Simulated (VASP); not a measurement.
Crystal: FePbO3.

```
CELL_PARAMETERS angstrom
3.94754 0.00000 0.00000
0.00000 3.94754 0.00000
0.00000 0.00000 3.94754
ATOMIC_POSITIONS crystal
Pb 0.00000 0.00000 0.00000
Fe 0.50000 0.50000 0.50000
O 0.00000 0.50000 0.50000
O 0.50000 0.00000 0.50000
O 0.50000 0.50000 0.00000
```

Measurements of this composition are mostly on another form, of space group No. 63.

```yaml
Program: VASP 6.6.1
Task: relaxation of cell and atoms
Functional: AM05
Potentials_or_basis: VASP PAW PBE potentials, release 64 (Pb_d, Fe, O)
Cutoff: 600 eV
k_mesh: 5 × 5 × 5
Occupations: fermi-dirac, width 0.05 eV
Spin: collinear spin, ferromagnetic start
Starting_moments: "[0.0, 3.0, 0.0, 0.0, 0.0] μB"
```

At the start: pressure -12.2 GPa; volume 12.30 Å³/atom.

Problem. How do energy, volume and symmetry change on relaxing?

Solution. Over 4 steps the energy falls by 48.4 meV/atom and the volume is 11.10 Å³/atom (-9.8 %); space group Pm-3m (No. 221, to 0.05 Å); moment 3.04 μB per cell.

The path:
```
step  energy change (eV)  largest force (eV/Å)  pressure (GPa)  volume (Å³)
   1              0.0000                0.0000          -12.16        61.51
   2             -0.2049                0.0000            6.37        53.57
   3             -0.2417                0.0000           -0.47        55.65
   4             -0.2420                0.0000           -0.02        55.49
```

Final structure:
```
Pb Fe O
1.0
     3.81432    0.00000    0.00000
     0.00000    3.81432    0.00000
     0.00000    0.00000    3.81432
Pb Fe O
1 1 3
Direct
  0.00000 0.00000 0.00000
  0.50000 0.50000 0.50000
  0.00000 0.50000 0.50000
  0.50000 0.00000 0.50000
  0.50000 0.50000 0.00000
```

Caveat: the PAW data sets were made with another functional, which shifts forces and pressure a little; a cell with one magnetic atom can't hold antiferromagnetic order, which such compounds often take.

Cost: the AM05 cell relaxation behind this (5 atoms in its input) took 2 min of wall time on one MPI rank of Intel Xeon Platinum 8259CL (Skylake/Cascade Lake). Command: `mpirun -np 1 vasp_std > vasp.out`. The host was shared, so the time is rough.
